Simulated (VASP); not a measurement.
# NaPH3NO3 (P6_3) in VASP: a series of runs

The runs below take NaPH3NO3 through electric field gradients, with PBE, r2SCAN.

Everything below comes from runs of VASP 6.6.1. Logs are shortened: lines on timing, memory, paths and dates and some standing lists are left out, and cuts for length are marked.

**1. Starting point**

The structure is hexagonal, space group P6_3 (No. 173). Conventional cell: a = 5.806 Å, b = 5.806 Å, c = 6.141 Å, α = 90.00°, β = 90.00°, γ = 120.00°. Na (site symmetry 3) has 6 O at 2.44 Å and 3 H at 2.80 Å as nearest neighbours. H (site symmetry 1) has 1 N at 1.05 Å as nearest neighbours. P (site symmetry 3) has 3 O at 1.53 Å as nearest neighbours. N (site symmetry 3) is surrounded by 3 H at 1.05 Å. O (site symmetry 1) is surrounded by 1 P at 1.53 Å.

The cell comes from a database or a generator and needn't be the stable form of this composition.

**2. Electric field gradients, PBE**

Input file INCAR:

```
PREC     = Accurate       # precision mode
ENCUT    = 520            # plane-wave cutoff, eV
EDIFF    = 1E-8           # SCF threshold, eV
ISMEAR   = -1             # smearing method
SIGMA    = 0.02           # smearing width, eV
LREAL    = Auto         
LASPH    = True           # aspherical terms in the spheres
NELM     = 100            # most SCF steps
ALGO     = Fast           # electronic algorithm
ISIF     = 2              # what is computed and relaxed
LWAVE    = False          # write WAVECAR
LCHARG   = False          # write CHGCAR
GGA      = PE             # functional
LEFG     = True         
NBANDS   = 53             # bands
```

Input file KPOINTS:

```
regular mesh
0
Gamma
  5 5 4
```

Input file POSCAR:

```
NaPH3NO3
1.0
    5.8062580308      0.0000000000      0.0000000000
   -2.9031290154      5.0283669556      0.0000000000
    0.0000000000      0.0000000000      6.1410520000
Na H P N O
2 6 2 2 6
Direct
    0.0000000000      0.0000000000      0.9993070000
    0.0000000000      0.0000000000      0.4993070000
    0.4917690000      0.6467810000      0.6624690000
    0.1550120000      0.5082310000      0.6624690000
    0.3532190000      0.8449880000      0.6624690000
    0.5082310000      0.3532190000      0.1624690000
    0.8449880000      0.4917690000      0.1624690000
    0.6467810000      0.1550120000      0.1624690000
    0.3333333333      0.6666666667      0.3076470000
    0.6666666667      0.3333333333      0.8076470000
    0.3333333333      0.6666666667      0.6017670000
    0.6666666667      0.3333333333      0.1017670000
    0.1479640000      0.7731410000      0.2499940000
    0.6251770000      0.8520360000      0.2499940000
    0.2268590000      0.3748230000      0.2499940000
    0.8520360000      0.2268590000      0.7499940000
    0.3748230000      0.1479640000      0.7499940000
    0.7731410000      0.6251770000      0.7499940000
```

Potentials or basis: VASP PAW PBE potentials, release 64 (Na_pv, H, P, N, O).

The run is started by

```console
cat potpaw_PBE.64/Na_pv/POTCAR potpaw_PBE.64/H/POTCAR potpaw_PBE.64/P/POTCAR potpaw_PBE.64/N/POTCAR potpaw_PBE.64/O/POTCAR > POTCAR
mpirun -np 1 vasp_std > vasp.out
```

OUTCAR:

```text
PREC = Accurate
   ENCUT = 520
   EDIFF = 1E-8
   ISMEAR = -1
   LREAL = Auto
   LASPH = True
   NELM = 100
   ISIF = 2
   GGA = PE

 ion  position               nearest neighbor table
   1  0.000  0.000  0.999-
   2  0.000  0.000  0.499-
   3  0.492  0.647  0.662-  11 1.05
   4  0.155  0.508  0.662-  11 1.05
   5  0.353  0.845  0.662-  11 1.05
   6  0.508  0.353  0.162-  12 1.05
   7  0.845  0.492  0.162-  12 1.05
   8  0.647  0.155  0.162-  12 1.05
   9  0.333  0.667  0.308-  13 1.53  14 1.53  15 1.53  11 1.81
  10  0.667  0.333  0.808-  16 1.53  17 1.53  18 1.53  12 1.81
  11  0.333  0.667  0.602-   5 1.05   4 1.05   3 1.05   9 1.81
  12  0.667  0.333  0.102-   8 1.05   7 1.05   6 1.05  10 1.81
  13  0.148  0.773  0.250-   9 1.53
  14  0.625  0.852  0.250-   9 1.53
  15  0.227  0.375  0.250-   9 1.53
  16  0.852  0.227  0.750-  10 1.53
  17  0.375  0.148  0.750-  10 1.53
  18  0.773  0.625  0.750-  10 1.53

  LATTYP: Found a hexagonal cell.
 ALAT       =     5.8062580308
 C/A-ratio  =     1.0576608837

  Lattice vectors:

 A1 = (   5.8062580308,   0.0000000000,   0.0000000000)
 A2 = (  -2.9031290154,   5.0283669556,   0.0000000000)
 A3 = (   0.0000000000,   0.0000000000,   6.1410520000)

Analysis of symmetry for initial positions (statically):
=====================================================================
 Subroutine PRICEL returns:
 Original cell was already a primitive cell.

 Routine SETGRP: Setting up the symmetry group for a
 hexagonal supercell.

 Subroutine GETGRP returns: Found  6 space group operations
 (whereof  3 operations were pure point group operations)
 out of a pool of 24 trial point group operations.

The static configuration has the point symmetry C_3 .
 The point group associated with its full space group is C_6 .

Analysis of symmetry for dynamics (positions and initial velocities):
=====================================================================
 Subroutine PRICEL returns:
 Original cell was already a primitive cell.

 Routine SETGRP: Setting up the symmetry group for a
 hexagonal supercell.

 Subroutine GETGRP returns: Found  6 space group operations
[... 980 lines left out ...]

  FORCE on cell =-STRESS in cart. coord.  units (eV):
  Direction    XX          YY          ZZ          XY          YZ          ZX
  --------------------------------------------------------------------------------------
  -------------------------------------------------------------------------------------
  Total       -0.1552933     -0.1552933     -0.1347421      0.0000001      0.0000000      0.0000000
  in kB       -1.3877050     -1.3877050     -1.2040592      0.0000006      0.0000000      0.0000000
  external PRESSURE =      -1.3264898 kB  Pullay stress =       0.0000000 kB

 VOLUME and BASIS-vectors are now :
 -----------------------------------------------------------------------------
  energy-cutoff  :      520.00
  volume of cell :      179.29
      direct lattice vectors                 reciprocal lattice vectors
     5.806258031  0.000000000  0.000000000     0.172227964  0.099435861  0.000000000
    -2.903129015  5.028366956  0.000000000     0.000000000  0.198871723  0.000000000
     0.000000000  0.000000000  6.141052000     0.000000000  0.000000000  0.162838549

 POSITION                                       TOTAL-FORCE (eV/Angst)
 -----------------------------------------------------------------------------------
      0.00000      0.00000      6.13680        -0.000000      0.000000     -0.029988
      0.00000      0.00000      3.06627        -0.000000      0.000000     -0.029988
      0.97765      3.25225      4.06826        -0.001496     -0.012886     -0.018317
     -0.57542      2.55557      4.06826        -0.010412      0.007739     -0.018317
     -0.40223      4.24891      4.06826         0.011908      0.005147     -0.018317
      1.92548      1.77611      0.99773         0.001496      0.012886     -0.018317
[... 10 lines left out ...]
      1.74676      0.74402      4.60575         0.059842     -0.062875      0.037287
      2.67409      3.14362      4.60575        -0.084372     -0.020387      0.037287
 -----------------------------------------------------------------------------------
    total drift:                                0.000000      0.000000      0.014577

  FREE ENERGIE OF THE ION-ELECTRON SYSTEM (eV)
  ---------------------------------------------------
  free  energy   TOTEN  =      -106.0238292076 eV

  energy  without entropy=     -106.0238292076  energy(sigma->0) =     -106.02382921

 Electric field gradients (V/A^2)
---------------------------------------------------------------------
 ion       V_xx      V_yy      V_zz      V_xy      V_xz      V_yz
---------------------------------------------------------------------
   1       0.222     0.225    -0.447     0.003    -0.000     0.000
   2       0.222     0.225    -0.447     0.003     0.000    -0.000
   3      18.953   -11.399    -7.555    -3.232    11.426    -1.410
   4      -1.012     8.567    -7.555    14.757    -6.934    -9.189
   5      -6.608    14.163    -7.555   -11.528    -4.491    10.600
   6      18.953   -11.399    -7.555    -3.232   -11.426     1.410
[... 10 lines left out ...]
  17      25.219     5.151   -30.369    57.349    18.838    19.805
  18     -39.498    69.868   -30.370   -19.982     7.733   -26.217
---------------------------------------------------------------------

 Electric field gradients after diagonalization (V/A^2)
 (convention: |V_zz| > |V_xx| > |V_yy|)
----------------------------------------------------------------------
 ion       V_xx      V_yy      V_zz     asymmetry (V_yy - V_xx)/ V_zz
----------------------------------------------------------------------
   1       0.227     0.220    -0.447       0.016
   2       0.227     0.220    -0.447       0.016
   3     -11.973   -11.580    23.553       0.017
   4     -11.973   -11.579    23.552       0.017
   5     -11.974   -11.579    23.553       0.017
   6     -11.973   -11.580    23.553       0.017
[... 10 lines left out ...]
  17     -44.253   -35.836    80.089       0.105
  18     -44.253   -35.836    80.089       0.105
----------------------------------------------------------------------

           NMR quadrupolar parameters

 Cq : quadrupolar parameter    Cq=e*Q*V_zz/h
 eta: asymmetry parameters     (V_yy - V_xx)/ V_zz
 Q  : nuclear electric quadrupole moment in mb (millibarn)
----------------------------------------------------------------------
 ion       Cq(MHz)       eta       Q (mb)
----------------------------------------------------------------------
   1      -0.001       0.016       1.000
   2      -0.001       0.016       1.000
   3       0.057       0.017       1.000
   4       0.057       0.017       1.000
   5       0.057       0.017       1.000
   6       0.057       0.017       1.000
[... 10 lines left out ...]
  17       0.194       0.105       1.000
  18       0.194       0.105       1.000
----------------------------------------------------------------------
```

OSZICAR:

```text
N       E                     dE             d eps       ncg     rms          rms(c)
DAV:   1     0.698028108797E+03    0.69803E+03   -0.37437E+04  1662   0.147E+03
DAV:   2    -0.325071168728E+02   -0.73054E+03   -0.68453E+03  1830   0.379E+02
DAV:   3    -0.115146354191E+03   -0.82639E+02   -0.81633E+02  1857   0.145E+02
DAV:   4    -0.118077583095E+03   -0.29312E+01   -0.29133E+01  2132   0.297E+01
[... 14 lines left out ...]
RMM:  19    -0.106023829588E+03   -0.14941E-06   -0.62046E-06  2068   0.933E-03    0.389E-03
RMM:  20    -0.106023829381E+03    0.20774E-06   -0.33751E-07  2185   0.361E-03    0.326E-03
RMM:  21    -0.106023829197E+03    0.18380E-06   -0.34004E-07  1933   0.246E-03    0.110E-03
RMM:  22    -0.106023829199E+03   -0.21009E-08   -0.10407E-07  2420   0.141E-03    0.493E-04
RMM:  23    -0.106023829208E+03   -0.87985E-08   -0.92319E-09  1402   0.504E-04
   1 F= -.10602383E+03 E0= -.10602383E+03  d E =-.916336E-11
```

stdout:

```text
POSCAR found type information on POSCAR NaH P N O
 POSCAR found :  5 types and      18 ions
 scaLAPACK will be used
 LDA part: xc-table for (Slater+PW92), standard interpolation
 POSCAR, INCAR and KPOINTS ok, starting setup
 FFT: planning ... GRIDC
 FFT: planning ... GRID_SOFT
 FFT: planning ... GRID
 WAVECAR not read
 entering main loop
WARNING in EDDRMM: call to ZHEGV failed, returncode =   8  4     51
WARNING in EDDRMM: call to ZHEGV failed, returncode =   8  4     47
ion   1

ion   2

ion   3
     0.0000116    -1.3674904    -0.5159067    -2.6805504     5.1367396     6.6853933
     0.0000158    -1.3674904    -0.5159067    -2.6805504     5.1367396     6.6853933
     0.0000215    -1.3674904    -0.5159067    -2.6805504     5.1367396     6.6853933
     0.0000293    -1.3674904    -0.5159067    -2.6805504     5.1367396     6.6853933

     0.0000116    -1.4304830    -0.5396717    -2.8040282     5.3733603     6.9933518
     0.0000158    -1.4304830    -0.5396717    -2.8040282     5.3733603     6.9933518
     0.0000215    -1.4304830    -0.5396717    -2.8040282     5.3733603     6.9933518
     0.0000293    -1.4304830    -0.5396717    -2.8040282     5.3733603     6.9933517
[... 108 lines left out ...]
ion  17
     0.0000293   -12.9519593    -4.4794248     5.5506194    -4.0094169    -1.9980867
     0.0000403   -12.9519592    -4.4794247     5.5506193    -4.0094169    -1.9980867
     0.0000555   -12.9519590    -4.4794247     5.5506192    -4.0094168    -1.9980866
     0.0000765   -12.9519586    -4.4794245     5.5506191    -4.0094167    -1.9980866

     0.0000293   -46.2264025   -15.9610186    20.5947521   -14.8347697    -7.7498200
     0.0000403   -46.2263940   -15.9610157    20.5947483   -14.8347670    -7.7498186
     0.0000555   -46.2263796   -15.9610107    20.
```

Run time: 4.2 min. Hardware: 1 thread of AMD EPYC 9R45 (Zen 5), shared host; peak memory 0.35 GiB.

Results:

```
Free energy            : -106.0238 eV
Pressure               : -0.1 GPa
Largest force          : 0.094 eV/Å
Band gap on the k mesh : 5.11 eV, direct
```

Forces on the atoms (eV/Å):
```
Na   0.000  0.000 -0.030
Na   0.000  0.000 -0.030
H   -0.001 -0.013 -0.018
H   -0.010  0.008 -0.018
H    0.012  0.005 -0.018
H    0.001  0.013 -0.018
H    0.010 -0.008 -0.018
H   -0.012 -0.005 -0.018
P    0.000  0.000 -0.023
P    0.000  0.000 -0.023
N    0.000  0.000 -0.004
N    0.000  0.000 -0.004
O   -0.025 -0.083  0.037
O   -0.060  0.063  0.037
O    0.084  0.020  0.037
O    0.025  0.083  0.037
O    0.060 -0.063  0.037
O   -0.084 -0.020  0.037
```

Levels at points of the mesh, in eV from the valence-band top:
```
           k point  band 34  band 35  band 36  band 37  band 38  band 39  band 40  band 41  band 42  band 43
(0.00, 0.00, 0.00)    -0.82    -0.69    -0.69    -0.09     0.00     5.11     7.93     8.27     9.02     9.02
(0.00, 0.00, 0.50)    -0.83    -0.72    -0.72    -0.05    -0.05     6.64     6.64     8.09     8.09     8.62
```

Electric field gradients, principal values (V/Å²):
```tsv
atom	Vxx	Vyy	Vzz
1 Na	0.220	0.227	-0.447
2 Na	0.220	0.227	-0.447
3 H	-11.580	-11.973	23.553
4 H	-11.579	-11.973	23.552
5 H	-11.579	-11.974	23.553
6 H	-11.580	-11.973	23.553
7 H	-11.579	-11.973	23.552
8 H	-11.579	-11.974	23.553
9 P	-35.492	-35.492	70.984
10 P	-35.492	-35.492	70.984
11 N	-1.090	-1.092	2.182
12 N	-1.090	-1.092	2.182
13 O	-35.836	-44.251	80.087
14 O	-35.836	-44.253	80.089
15 O	-35.836	-44.253	80.089
16 O	-35.836	-44.251	80.087
17 O	-35.836	-44.253	80.089
18 O	-35.836	-44.253	80.089
```

Caveat: an odd mesh through Γ misses points on the zone boundary, where band edges often lie.

(Continued in part 2 of 2.)
